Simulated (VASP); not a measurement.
# AgCl: band edges, masses and strain

Aim: the gap of AgCl, the masses at its band edges and their response to strain. The start is a computed cell from the Materials Project.

Main program and level: VASP 6.6.1; LDA; plane waves and PAW (Ag, Cl), in the first sound run; inputs show where later runs differ.

Most raw output is cut from this account.

### Step 1. The structure

The structure is cubic, space group Pm-3m (No. 221). Conventional cell: a = 3.434 Å, b = 3.434 Å, c = 3.434 Å, α = 90.00°, β = 90.00°, γ = 90.00°. Ag has 8 Cl at 2.97 Å nearest. Cl has 8 Ag at 2.97 Å nearest. Farther neighbours and most contacts between anions are not listed.

### Step 2. Relaxation of the atoms

The cell is kept as given; the atoms are relaxed first, so that no residual force shifts the band edges.

INCAR

```
SYSTEM = AgCl
PREC = Accurate
ENCUT = 400
EDIFF = 1E-06
NELM = 100
ISMEAR = 0
SIGMA = 0.02
LREAL = .FALSE.
ALGO = Normal
GGA = CA
NBANDS = 15
LASPH = .TRUE.
LORBIT = 11
LWAVE = .FALSE.
LCHARG = .FALSE.
KPAR = 4
IBRION = 2
NSW = 40
ISIF = 2
EDIFFG = -0.005
```

POSCAR

```
AgCl
1.0
    3.4339730000      0.0000000000      0.0000000000
    0.0000000000      3.4339730000      0.0000000000
    0.0000000000      0.0000000000      3.4339730000
Ag Cl
1 1
Direct
    0.0000000000      0.0000000000      0.0000000000
    0.5000000000      0.5000000000      0.5000000000
```

KPOINTS

```
Automatic mesh
0
Gamma
8 8 8
0 0 0
```

PAW data sets: Ag and Cl (LDA family, release 64).

Command:

```
$ mpirun -np 4 vasp_std
```

Wall time 3.8 s (4 MPI ranks of Intel Xeon Platinum 8488C (Sapphire Rapids), shared host); peak memory 0.5 GiB; 12 s of CPU time.

The gap is read on the k-mesh alone, so it is an upper bound where the band edges lie off the mesh. The run keeps the 48 symmetry operations of its start, so it cannot find a distortion of lower symmetry.

The forces vanish from the start, and no atom moves.

This step gave:

```yaml
scf_cycles: 11
electrons: 18
bands: 15
irreducible_k_points: 35
symmetry_operations: 48
free_energy_toten: -6.398 eV
fermi_energy: 3.765 eV
pressure: -7.802 GPa
metallic: no
valence_top_at_k: 0.5, 0, 0
conduction_bottom_at_k: 0, 0, 0
least_direct_gap_at_k: 0, 0, 0
gap_on_the_k_mesh: 0.3045 eV
least_direct_gap_on_the_k_mesh: 1.818 eV
```

### Step 3. Bands on a dense mesh

A dense even mesh and a path are solved together, since either alone can miss a band edge.

Edit INCAR of step 2 so:

```diff
@@ -10,3 +10,3 @@
 GGA = CA
-NBANDS = 15
+NBANDS = 21
 LASPH = .TRUE.
@@ -16,5 +16,2 @@
 KPAR = 4
-IBRION = 2
-NSW = 40
 ISIF = 2
-EDIFFG = -0.005
```

POSCAR is that of step 2.

KPOINTS

```
Automatic mesh
0
Gamma
12 12 12
0 0 0
```

KPOINTS_OPT

```
Line mode
24
Line-mode
Reciprocal
  0.00000000   0.00000000   0.00000000 GAMMA
  0.00000000   0.50000000   0.00000000 X

  0.00000000   0.50000000   0.00000000 X
  0.50000000   0.50000000   0.00000000 M

  0.50000000   0.50000000   0.00000000 M
  0.00000000   0.00000000   0.00000000 GAMMA

  0.00000000   0.00000000   0.00000000 GAMMA
  0.50000000   0.50000000   0.50000000 R

  0.50000000   0.50000000   0.50000000 R
  0.00000000   0.50000000   0.00000000 X

  0.50000000   0.50000000   0.00000000 M
  0.50000000   0.50000000   0.50000000 R
```

Command:

```
$ mpirun -np 4 vasp_std
```

The job ended after 17 s (4 MPI ranks; peak memory 0.71 GiB; 64 s of CPU time).

This step gave:

```yaml
scf_cycles: 12
bands: 21
irreducible_k_points: 84
fermi_energy: 3.787 eV
pressure: -7.814 GPa
least_gap_on_mesh_and_path: 0.3045 eV
least_direct_gap_on_mesh_and_path: 1.818 eV
```

The electronic bands at the labelled points (eV, zero at the valence-band top; v1 is the highest filled band, c1 the lowest empty one):

| point | v4 | v3 | v2 | v1 | c1 | c2 | c3 | c4 |
| --- | --- | --- | --- | --- | --- | --- | --- | --- |
| Γ | -1.86 | -1.51 | -1.51 | -1.51 | 0.30 | 9.29 | 9.29 | 13.33 |
| 0.52 of the way | -1.92 | -1.83 | -0.53 | -0.53 | 2.38 | 8.27 | 9.27 | 11.08 |
| X | -1.80 | -1.48 | 0.00 | 0.00 | 4.63 | 5.31 | 9.25 | 9.80 |
| 0.48 of the way | -1.97 | -1.52 | -1.32 | -0.33 | 3.91 | 6.41 | 9.31 | 10.56 |
| M | -2.15 | -2.15 | -1.55 | -0.87 | 2.55 | 8.67 | 8.67 | 10.46 |
| 0.48 of the way | -2.01 | -1.67 | -1.58 | -0.41 | 3.60 | 7.41 | 9.29 | 10.78 |
| Γ | -1.86 | -1.51 | -1.51 | -1.51 | 0.30 | 9.29 | 9.29 | 13.33 |
| 0.52 of the way | -2.17 | -2.02 | -0.77 | -0.77 | 3.72 | 7.86 | 7.86 | 10.17 |
| R | -1.53 | -0.19 | -0.19 | -0.19 | 4.53 | 4.53 | 4.53 | 6.44 |
| 0.52 of the way | -2.03 | -1.98 | -1.37 | -0.16 | 3.87 | 6.69 | 6.95 | 12.02 |
| X | -1.80 | -1.48 | 0.00 | 0.00 | 4.63 | 5.31 | 9.25 | 9.80 |
| jump to M | -2.15 | -2.15 | -1.55 | -0.87 | 2.55 | 8.67 | 8.67 | 10.46 |
| 0.48 of the way | -1.54 | -1.27 | -1.27 | -0.40 | 3.02 | 6.50 | 6.50 | 10.40 |
| R | -1.53 | -0.19 | -0.19 | -0.19 | 4.53 | 4.53 | 4.53 | 6.44 |

Of the projections kept (Ag, Cl), the largest for each band there; the rest of the weight can lie on other orbitals:

| point | v4 | v3 | v2 | v1 | c1 | c2 | c3 | c4 |
| --- | --- | --- | --- | --- | --- | --- | --- | --- |
| Γ | Ag 1.00 | Cl 0.97 | Cl 0.97 | Cl 0.97 | Ag 0.73 | Ag 1.00 | Ag 1.00 | Ag 0.76 |
| X | Ag 1.00 | Ag 0.93 | Cl 0.60 | Cl 0.60 | Ag 0.70 | Ag 0.55 | - | Ag 1.00 |
| M | Ag 1.00 | Ag 1.00 | Ag 1.00 | Cl 1.00 | Ag 1.00 | Ag 0.56 | Ag 0.56 | Ag 0.71 |
| Γ | Ag 1.00 | Cl 0.97 | Cl 0.97 | Cl 0.97 | Ag 0.73 | Ag 1.00 | Ag 1.00 | Ag 0.76 |
| R | Ag 1.00 | Ag 0.64 | Ag 0.64 | Ag 0.64 | Ag 1.00 | Ag 1.00 | Ag 1.00 | Ag 1.00 |
| X | Ag 1.00 | Ag 0.93 | Cl 0.60 | Cl 0.60 | Ag 0.70 | Ag 0.55 | - | Ag 1.00 |

At this level the gap is 0.30 eV. At -7.8 GPa the cell is away from the equilibrium volume of this level: left free, it would shrink.

### Step 4. Effective masses

Masses follow from the curvature at each edge; two step lengths test the parabola and the numerical noise.

INCAR

```
SYSTEM = AgCl
PREC = Accurate
ENCUT = 400
EDIFF = 1E-08
NELM = 100
ISMEAR = 0
SIGMA = 0.02
LREAL = .FALSE.
ALGO = Normal
GGA = CA
NBANDS = 15
LASPH = .TRUE.
LORBIT = 11
LWAVE = .FALSE.
LCHARG = .FALSE.
KPAR = 4
```

POSCAR is that of step 3.

KPOINTS

```
Automatic mesh
0
Gamma
8 8 8
0 0 0
```

KPOINTS_OPT

```
points round the band edges
26
Reciprocal
  0.5000000000   0.0000000000   0.0000000000 1
  0.0000000000   0.0000000000   0.0000000000 1
  0.4956277298   0.0000000000   0.0000000000 1
  0.5043722702   0.0000000000   0.0000000000 1
  0.5000000000  -0.0043722702   0.0000000000 1
  0.5000000000   0.0043722702   0.0000000000 1
  0.5000000000   0.0000000000  -0.0043722702 1
  0.5000000000   0.0000000000   0.0043722702 1
  0.4836039867   0.0000000000   0.0000000000 1
  0.5163960133   0.0000000000   0.0000000000 1
  0.5000000000  -0.0163960133   0.0000000000 1
  0.5000000000   0.0163960133   0.0000000000 1
  0.5000000000   0.0000000000  -0.0163960133 1
  0.5000000000   0.0000000000   0.0163960133 1
 -0.0043722702   0.0000000000   0.0000000000 1
  0.0043722702   0.0000000000   0.0000000000 1
  0.0000000000  -0.0043722702   0.0000000000 1
  0.0000000000   0.0043722702   0.0000000000 1
  0.0000000000   0.0000000000  -0.0043722702 1
  0.0000000000   0.0000000000   0.0043722702 1
 -0.0163960133   0.0000000000   0.0000000000 1
  0.0163960133   0.0000000000   0.0000000000 1
  0.0000000000  -0.0163960133   0.0000000000 1
  0.0000000000   0.0163960133   0.0000000000 1
  0.0000000000   0.0000000000  -0.0163960133 1
  0.0000000000   0.0000000000   0.0163960133 1
```

Command:

```
$ mpirun -np 4 vasp_std
```

The job ended after 5 s (4 MPI ranks; peak memory 0.54 GiB).

Numbers from this step:

```yaml
bands: 15
irreducible_k_points: 35
fermi_energy: 3.765 eV
pressure: -7.799 GPa
```

Central differences; holes have negative curvature. Effective masses along the Cartesian axes:

| edge | band from the gap | direction | step (Å⁻¹) | mass (electron masses) |
| --- | --- | --- | --- | --- |
| VBM | -1 | x | 0.008 | -1.184 |
| VBM | -2 | x | 0.008 | -1.184 |
| VBM | -1 | y | 0.008 | -2.054 |
| VBM | -2 | y | 0.008 | -0.3225 |
| VBM | -1 | z | 0.008 | -2.055 |
| VBM | -2 | z | 0.008 | -0.3225 |
| VBM | -1 | x | 0.03 | -1.186 |
| VBM | -2 | x | 0.03 | -1.186 |
| VBM | -1 | y | 0.03 | -2.066 |
| VBM | -2 | y | 0.03 | -0.3255 |
| VBM | -1 | z | 0.03 | -2.066 |
| VBM | -2 | z | 0.03 | -0.3255 |
| CBM | 1 | x | 0.008 | 0.1737 |
| CBM | 1 | y | 0.008 | 0.1737 |
| CBM | 1 | z | 0.008 | 0.1737 |
| CBM | 1 | x | 0.03 | 0.1754 |
| CBM | 1 | y | 0.03 | 0.1754 |
| CBM | 1 | z | 0.03 | 0.1754 |

The run ends at a pressure of -7.80 GPa.

### Step 5. Bands with spin-orbit coupling

This step: LDA, spin-orbit coupling; plane waves and PAW (Ag, Cl) (VASP 6.6.1).

Spin-orbit coupling can split and shift the band edges, more so for heavy elements, so the bands are solved again with spinors.

INCAR

```
SYSTEM = AgCl
PREC = Accurate
ENCUT = 400
EDIFF = 1E-06
NELM = 100
ISMEAR = 0
SIGMA = 0.02
LREAL = .FALSE.
ALGO = Normal
GGA = CA
LNONCOLLINEAR = .TRUE.
MAGMOM = 0 0 0 0 0 0
NBANDS = 30
GGA_COMPAT = .FALSE.
LASPH = .TRUE.
LSORBIT = .TRUE.
LMAXMIX = 4
LORBIT = 11
LWAVE = .FALSE.
LCHARG = .FALSE.
KPAR = 4
ISIF = 2
```

POSCAR is that of step 4.

KPOINTS is that of step 4.

KPOINTS_OPT

```
Line mode
16
Line-mode
Reciprocal
  0.00000000   0.00000000   0.00000000 GAMMA
  0.00000000   0.50000000   0.00000000 X

  0.00000000   0.50000000   0.00000000 X
  0.50000000   0.50000000   0.00000000 M

  0.50000000   0.50000000   0.00000000 M
  0.00000000   0.00000000   0.00000000 GAMMA

  0.00000000   0.00000000   0.00000000 GAMMA
  0.50000000   0.50000000   0.50000000 R

  0.50000000   0.50000000   0.50000000 R
  0.00000000   0.50000000   0.00000000 X

  0.50000000   0.50000000   0.00000000 M
  0.50000000   0.50000000   0.50000000 R
```

Command:

```
$ mpirun -np 4 vasp_ncl
```

Elapsed: 36 s, on 4 MPI ranks; peak memory 0.88 GiB; 2.3 min of CPU time.

This step gave:

```yaml
bands: 30
free_energy_toten: -6.419 eV
fermi_energy: 3.888 eV
pressure: -7.845 GPa
least_gap_on_mesh_and_path: 0.2151 eV
least_direct_gap_on_mesh_and_path: 1.767 eV
```

The spin moment in the PAW sphere vanishes on all atoms.

On-site spin-orbit energy by atom:

| atom | on-site spin-orbit energy (eV) |
| --- | --- |
| Ag1 | -0.0393 |
| Cl2 | -0.0040 |

The electronic bands at the labelled points (eV, zero at the valence-band top; v1 is the highest filled band, c1 the lowest empty one):

| point | v4 | v3 | v2 | v1 | c1 | c2 | c3 | c4 |
| --- | --- | --- | --- | --- | --- | --- | --- | --- |
| Γ | -1.55 | -1.55 | -1.55 | -1.55 | 0.22 | 0.22 | 9.20 | 9.20 |
| 0.53 of the way | -0.66 | -0.66 | -0.51 | -0.51 | 2.34 | 2.34 | 8.10 | 8.10 |
| X | -0.15 | -0.15 | 0.00 | 0.00 | 4.54 | 4.54 | 5.22 | 5.22 |
| 0.47 of the way | -1.29 | -1.29 | -0.39 | -0.39 | 3.87 | 3.87 | 6.25 | 6.25 |
| M | -1.55 | -1.55 | -0.95 | -0.95 | 2.47 | 2.47 | 8.46 | 8.46 |
| 0.47 of the way | -1.54 | -1.54 | -0.49 | -0.49 | 3.55 | 3.55 | 7.24 | 7.24 |
| Γ | -1.55 | -1.55 | -1.55 | -1.55 | 0.22 | 0.22 | 9.20 | 9.20 |
| 0.53 of the way | -0.93 | -0.93 | -0.72 | -0.72 | 3.63 | 3.63 | 7.52 | 7.52 |
| R | -0.30 | -0.30 | -0.17 | -0.17 | 4.21 | 4.21 | 4.55 | 4.55 |
| 0.53 of the way | -1.44 | -1.44 | -0.22 | -0.22 | 3.80 | 3.80 | 6.56 | 6.56 |
| X | -0.15 | -0.15 | 0.00 | 0.00 | 4.54 | 4.54 | 5.22 | 5.22 |
| jump to M | -1.55 | -1.55 | -0.95 | -0.95 | 2.47 | 2.47 | 8.46 | 8.46 |
| 0.47 of the way | -1.26 | -1.26 | -0.47 | -0.47 | 2.90 | 2.90 | 6.37 | 6.37 |
| R | -0.30 | -0.30 | -0.17 | -0.17 | 4.21 | 4.21 | 4.55 | 4.55 |

Of the projections kept (Ag, Cl), the largest for each band there; the rest of the weight can lie on other orbitals:

| point | v4 | v3 | v2 | v1 | c1 | c2 | c3 | c4 |
| --- | --- | --- | --- | --- | --- | --- | --- | --- |
| Γ | Cl 0.97 | Cl 0.97 | Cl 0.97 | Cl 0.97 | Ag 0.73 | Ag 0.73 | Ag 1.00 | Ag 1.00 |
| X | Cl 0.60 | Cl 0.60 | Cl 0.59 | Cl 0.59 | Ag 0.70 | Ag 0.70 | Ag 0.55 | Ag 0.55 |
| M | Ag 1.00 | Ag 1.00 | Cl 1.00 | Cl 1.00 | Ag 1.00 | Ag 1.00 | Ag 0.56 | Ag 0.56 |
| Γ | Cl 0.97 | Cl 0.97 | Cl 0.97 | Cl 0.97 | Ag 0.73 | Ag 0.73 | Ag 1.00 | Ag 1.00 |
| R | Ag 0.64 | Ag 0.64 | Ag 0.66 | Ag 0.66 | Ag 1.00 | Ag 1.00 | Ag 1.00 | Ag 1.00 |
| X | Cl 0.60 | Cl 0.60 | Cl 0.59 | Cl 0.59 | Ag 0.70 | Ag 0.70 | Ag 0.55 | Ag 0.55 |

### Step 6. Effective masses with spin-orbit coupling

The masses are taken again with the coupling, at the edges of the step before.

Edit INCAR of step 5 so:

```diff
@@ -3,3 +3,3 @@
 ENCUT = 400
-EDIFF = 1E-06
+EDIFF = 1E-08
 NELM = 100
@@ -21,2 +21 @@
 KPAR = 4
-ISIF = 2
```

POSCAR is that of step 5.

KPOINTS is that of step 5.

KPOINTS_OPT

```
points round the band edges
26
Reciprocal
  0.5000000000   0.0000000000   0.0000000000 1
  0.0000000000   0.0000000000   0.0000000000 1
  0.4956277298   0.0000000000   0.0000000000 1
  0.5043722702   0.0000000000   0.0000000000 1
  0.5000000000  -0.0043722702   0.0000000000 1
  0.5000000000   0.0043722702   0.0000000000 1
  0.5000000000   0.0000000000  -0.0043722702 1
  0.5000000000   0.0000000000   0.0043722702 1
  0.4836039867   0.0000000000   0.0000000000 1
  0.5163960133   0.0000000000   0.0000000000 1
  0.5000000000  -0.0163960133   0.0000000000 1
  0.5000000000   0.0163960133   0.0000000000 1
  0.5000000000   0.0000000000  -0.0163960133 1
  0.5000000000   0.0000000000   0.0163960133 1
 -0.0043722702   0.0000000000   0.0000000000 1
  0.0043722702   0.0000000000   0.0000000000 1
  0.0000000000  -0.0043722702   0.0000000000 1
  0.0000000000   0.0043722702   0.0000000000 1
  0.0000000000   0.0000000000  -0.0043722702 1
  0.0000000000   0.0000000000   0.0043722702 1
 -0.0163960133   0.0000000000   0.0000000000 1
  0.0163960133   0.0000000000   0.0000000000 1
  0.0000000000  -0.0163960133   0.0000000000 1
  0.0000000000   0.0163960133   0.0000000000 1
  0.0000000000   0.0000000000  -0.0163960133 1
  0.0000000000   0.0000000000   0.0163960133 1
```

Command:

```
$ mpirun -np 4 vasp_ncl
```

The job ended after 28 s (4 MPI ranks; peak memory 0.89 GiB).

This step gave:

```
SCF cycles            : 16
pressure              : -7.826 GPa
least direct gap at k : -0.01640, 0, 0
```

The spin moment in the PAW sphere vanishes on all atoms.

On-site spin-orbit energy by atom:

| atom | on-site spin-orbit energy (eV) |
| --- | --- |
| Ag1 | -0.0393 |
| Cl2 | -0.0040 |

Central differences; holes have negative curvature. Effective masses along the Cartesian axes:

| edge | band from the gap | direction | step (Å⁻¹) | mass (electron masses) |
| --- | --- | --- | --- | --- |
| VBM | -1 | x | 0.008 | -1.185 |
| VBM | -2 | x | 0.008 | -1.185 |
| VBM | -1 | y | 0.008 | -0.5531 |
| VBM | -2 | y | 0.008 | -0.5531 |
| VBM | -1 | z | 0.008 | -0.5531 |
| VBM | -2 | z | 0.008 | -0.5531 |
| VBM | -1 | x | 0.03 | -1.187 |
| VBM | -2 | x | 0.03 | -1.187 |
| VBM | -1 | y | 0.03 | -0.5687 |
| VBM | -2 | y | 0.03 | -0.5687 |
| VBM | -1 | z | 0.03 | -0.5687 |
| VBM | -2 | z | 0.03 | -0.5687 |
| CBM | 1 | x | 0.008 | 0.1735 |
| CBM | 2 | x | 0.008 | 0.1735 |
| CBM | 1 | y | 0.008 | 0.1735 |
| CBM | 2 | y | 0.008 | 0.1735 |
| CBM | 1 | z | 0.008 | 0.1735 |
| CBM | 2 | z | 0.008 | 0.1735 |
| CBM | 1 | x | 0.03 | 0.1752 |
| CBM | 2 | x | 0.03 | 0.1752 |
| CBM | 1 | y | 0.03 | 0.1752 |
| CBM | 2 | y | 0.03 | 0.1752 |
| CBM | 1 | z | 0.03 | 0.1752 |
| CBM | 2 | z | 0.03 | 0.1752 |

### Step 7. Dielectric tensor, Born charges and zone-centre modes

This step: LDA; plane waves and PAW (Ag, Cl) (VASP 6.6.1).

Perturbation theory gives the screening, the Born charges and the zone-centre modes; it wants a tight threshold.

INCAR

```
SYSTEM = AgCl
PREC = Accurate
ENCUT = 400
EDIFF = 1E-08
NELM = 100
ISMEAR = 0
SIGMA = 0.02
LREAL = .FALSE.
ALGO = Normal
GGA = CA
NBANDS = 15
LASPH = .TRUE.
LORBIT = 11
LWAVE = .FALSE.
LCHARG = .FALSE.
KPAR = 4
IBRION = 8
LEPSILON = .TRUE.
```

POSCAR is that of step 6.

KPOINTS

```
Automatic mesh
0
Gamma
12 12 12
0 0 0
```

Command:

```
$ mpirun -np 4 vasp_std
```

Run time: 2 min. Hardware: 4 MPI ranks; peak memory 1.3 GiB; 8 min of CPU time.

Energies printed during the response cycles are not total energies of the cell. The dielectric response converges more slowly with the mesh than energies do, so tensor and charges may still move on a finer one. With imaginary modes the cell is no minimum, so the ionic parts of its dielectric, piezoelectric and elastic tensors have no meaning.

Numbers from this step:

```
bands                     : 15
irreducible k-points      : 84
pressure of the cell      : -7.802 GPa
largest force of the cell : 0 eV/Å
Fermi energy              : 3.765 eV
least direct gap at k     : 0, 0, 0
gap on the k-mesh         : 0.3047 eV
```

Electronic dielectric tensor with local fields:

```
6.22 0.00 0.00
0.00 6.22 0.00
0.00 0.00 6.22
```

The ionic part of the static dielectric tensor vanishes.

Born effective charge (e), principal values of the symmetric part by kind of site:

| atom | atoms with these values | low | middle | high | mean |
| --- | --- | --- | --- | --- | --- |
| Ag1 | 1 | 1.60 | 1.60 | 1.60 | 1.60 |
| Cl2 | 1 | -1.60 | -1.60 | -1.60 | -1.60 |

In full for Cl2:

```
-1.60  0.00  0.00
 0.00 -1.60  0.00
 0.00  0.00 -1.60
```

Transverse limit, no LO-TO splitting. Modes at Γ, with each element's share of the kinetic energy (negative means imaginary):

| mode | frequency (cm⁻¹) | symmetry | IR | Ag % | Cl % |
| --- | --- | --- | --- | --- | --- |
| 1 | -66.0 | T1u | 0.096 | 24 | 76 |
| 2 | -66.0 | T1u | 0.096 | 24 | 76 |
| 3 | -66.0 | T1u | 0.096 | 24 | 76 |
| 4 | 0.8 | acoustic | 1.5e-5 | 76 | 24 |
| 5 | 0.8 | acoustic | 1.5e-5 | 76 | 24 |
| 6 | 0.8 | acoustic | 1.5e-5 | 76 | 24 |

Displacements in mode 2 (-66.0 cm⁻¹), the largest set to 1:
```
Ag1  0.00  0.00 -0.32
Cl2  0.00  0.00  1.00
```

### Step 8. Bands on the mesh of the strain series

The unstrained gap is taken on the mesh of the strained cells, so that mesh errors cancel.

INCAR

```
SYSTEM = AgCl
PREC = Accurate
ENCUT = 400
EDIFF = 1E-06
NELM = 100
ISMEAR = 0
SIGMA = 0.02
LREAL = .FALSE.
ALGO = Normal
GGA = CA
NBANDS = 21
LASPH = .TRUE.
LORBIT = 11
LWAVE = .FALSE.
LCHARG = .FALSE.
KPAR = 4
ISIF = 2
```

POSCAR is that of step 7.

KPOINTS

```
Automatic mesh
0
Gamma
8 8 8
0 0 0
```

KPOINTS_OPT

```
Line mode
16
Line-mode
Reciprocal
  0.00000000   0.00000000   0.00000000 GAMMA
  0.00000000   0.50000000   0.00000000 X

  0.00000000   0.50000000   0.00000000 X
  0.50000000   0.50000000   0.00000000 M

  0.50000000   0.50000000   0.00000000 M
  0.00000000   0.00000000   0.00000000 GAMMA

  0.00000000   0.00000000   0.00000000 GAMMA
  0.50000000   0.50000000   0.50000000 R

  0.50000000   0.50000000   0.50000000 R
  0.00000000   0.50000000   0.00000000 X

  0.50000000   0.50000000   0.00000000 M
  0.50000000   0.50000000   0.50000000 R
```

Command:

```
$ mpirun -np 4 vasp_std
```

Wall time 10 s (4 MPI ranks); peak memory 0.58 GiB; 38 s of CPU time.

This step gave:

| Property | Result |
| --- | --- |
| SCF cycles | 12 |
| bands | 21 |
| irreducible k-points | 35 |
| free energy (TOTEN) | -6.398 eV |
| Fermi energy | 3.814 eV |
| pressure | -7.811 GPa |
| least gap on mesh and path | 0.3043 eV |
| least direct gap on mesh and path | 1.818 eV |

Electronic bands along the path, in eV, zero at the valence-band top; v1 is the highest filled band, c1 the lowest empty one:

| point | v4 | v3 | v2 | v1 | c1 | c2 | c3 | c4 |
| --- | --- | --- | --- | --- | --- | --- | --- | --- |
| Γ | -1.86 | -1.51 | -1.51 | -1.51 | 0.30 | 9.29 | 9.29 | 13.33 |
| 0.53 of the way | -1.90 | -1.83 | -0.51 | -0.51 | 2.43 | 8.20 | 9.27 | 11.03 |
| X | -1.81 | -1.48 | 0.00 | 0.00 | 4.63 | 5.31 | 9.25 | 9.80 |
| 0.47 of the way | -1.97 | -1.52 | -1.29 | -0.31 | 3.96 | 6.35 | 9.33 | 10.51 |
| M | -2.15 | -2.15 | -1.55 | -0.87 | 2.55 | 8.67 | 8.67 | 10.46 |
| 0.47 of the way | -2.02 | -1.68 | -1.58 | -0.41 | 3.64 | 7.34 | 9.27 | 10.82 |
| Γ | -1.86 | -1.51 | -1.51 | -1.51 | 0.30 | 9.29 | 9.29 | 13.33 |
| 0.53 of the way | -2.15 | -2.04 | -0.75 | -0.75 | 3.72 | 7.74 | 7.74 | 10.24 |
| R | -1.53 | -0.19 | -0.19 | -0.19 | 4.53 | 4.53 | 4.53 | 6.44 |
| 0.53 of the way | -2.04 | -2.02 | -1.38 | -0.15 | 3.89 | 6.69 | 7.03 | 11.90 |
| X | -1.81 | -1.48 | 0.00 | 0.00 | 4.63 | 5.31 | 9.25 | 9.80 |
| jump to M | -2.15 | -2.15 | -1.55 | -0.87 | 2.55 | 8.67 | 8.67 | 10.46 |
| 0.47 of the way | -1.54 | -1.30 | -1.30 | -0.41 | 2.99 | 6.57 | 6.57 | 10.52 |
| R | -1.53 | -0.19 | -0.19 | -0.19 | 4.53 | 4.53 | 4.53 | 6.44 |

Of the projections kept (Ag, Cl), the largest for each band there; the rest of the weight can lie on other orbitals:

(Unchanged from step 3.)

The value for the least gap on mesh and path stays at 0.304 eV, as in step 3 (changed since: k-mesh 8×8×8 and points per path segment 16).

### Step 9. Strained cell, atoms relaxed, strain hydrostatic -0.5 %

Strain can move atoms inside the cell where symmetry leaves them free, so a relaxation comes before the gap is read.

Edit INCAR of step 8 so:

```diff
@@ -10,3 +10,3 @@
 GGA = CA
-NBANDS = 21
+NBANDS = 15
 LASPH = .TRUE.
@@ -16,2 +16,5 @@
 KPAR = 4
+IBRION = 2
+NSW = 30
 ISIF = 2
+EDIFFG = -0.003
```

POSCAR

```
AgCl
1.0
    3.4168031350      0.0000000000      0.0000000000
    0.0000000000      3.4168031350      0.0000000000
    0.0000000000      0.0000000000      3.4168031350
Ag Cl
1 1
Direct
    0.0000000000      0.0000000000      0.0000000000
    0.5000000000      0.5000000000      0.5000000000
```

KPOINTS is that of step 8.

Command:

```
$ mpirun -np 4 vasp_std
```

Run time: 4 s. Hardware: 4 MPI ranks; peak memory 0.52 GiB.

The forces vanish from the start, and no atom moves.

This step gave:

```
SCF cycles                     : 11
bands                          : 15
free energy (TOTEN)            : -6.425 eV
Fermi energy                   : 3.974 eV
pressure                       : -7.265 GPa
gap on the k-mesh              : 0.3096 eV
least direct gap on the k-mesh : 1.871 eV
```

(Part 1 of 2 ends here.)

[Lines on the potential files, build, host, timing and source positions are cut from VASP's logs without a mark.]

[Logs are printed without paths, hosts, clocks, repeated set-up lines and the standing remarks that a program may print on its own settings, such as how far it seeks lower states.]

[Hosts, paths, dates, database ids (printed as entryN), source tags and the programs' standing remarks are cut or masked in the printed files.]

[In band tables of VASP the shares of atoms and orbitals are scaled to a sum of 1 inside the atoms' spheres.]
